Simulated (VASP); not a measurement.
ZnCdO2: equation of state with PBEsol

Crystal: ZnCdO2.

```xyz
4
Lattice="3.4464 0.0000 0.0000 -1.7232 2.9847 0.0000 0.0000 0.0000 5.7053" Properties=species:S:1:pos:R:3 pbc="T T T"
Cd    1.7232    0.9949    2.7981
Zn    0.0000    0.0000    5.6878
O     0.0000    0.0000    3.7120
O     1.7232    0.9949    0.5591
```

The cell comes from a database or a generator and needn't be the stable form of this composition.

```
Program                : VASP 6.6.1
Task                   : equation of state
Functional             : PBEsol
Potentials or basis    : VASP PAW PBE potentials, release 64 (Cd, Zn, O)
Cutoff                 : 520 eV
k mesh                 : 9 × 9 × 5
Occupations            : fermi-dirac, width 0.05 eV
Spin                   : no spin polarisation
Ladder                 : free
Further INCAR settings : ALGO = Normal; EDIFF = 1e-07; NBANDS = 26
```

```json
{"Equilibrium volume": "13.98 Å³/atom", "Bulk modulus at fixed shape and positions": "123 GPa", "Pressure derivative of the bulk modulus": "4.7"}
```

Energy against volume, from the lowest point:
```tsv
volume (Å³/atom)	energy (meV/atom)
13.792	0.76
14.085	0.00
14.378	3.79
14.672	11.61
14.965	23.01
15.259	37.59
15.552	55.00
```

All runs of the series together: 4.5 min on 1 thread of Intel(R) Xeon(R) 6975P-C (Granite Rapids), on a shared host.

Caveat: the cell was scaled at fixed shape and fractional positions, which overstates the stiffness of a crystal with free parameters, most of all of layers and chains; the PAW data sets were made with another functional, which shifts forces and pressure a little.
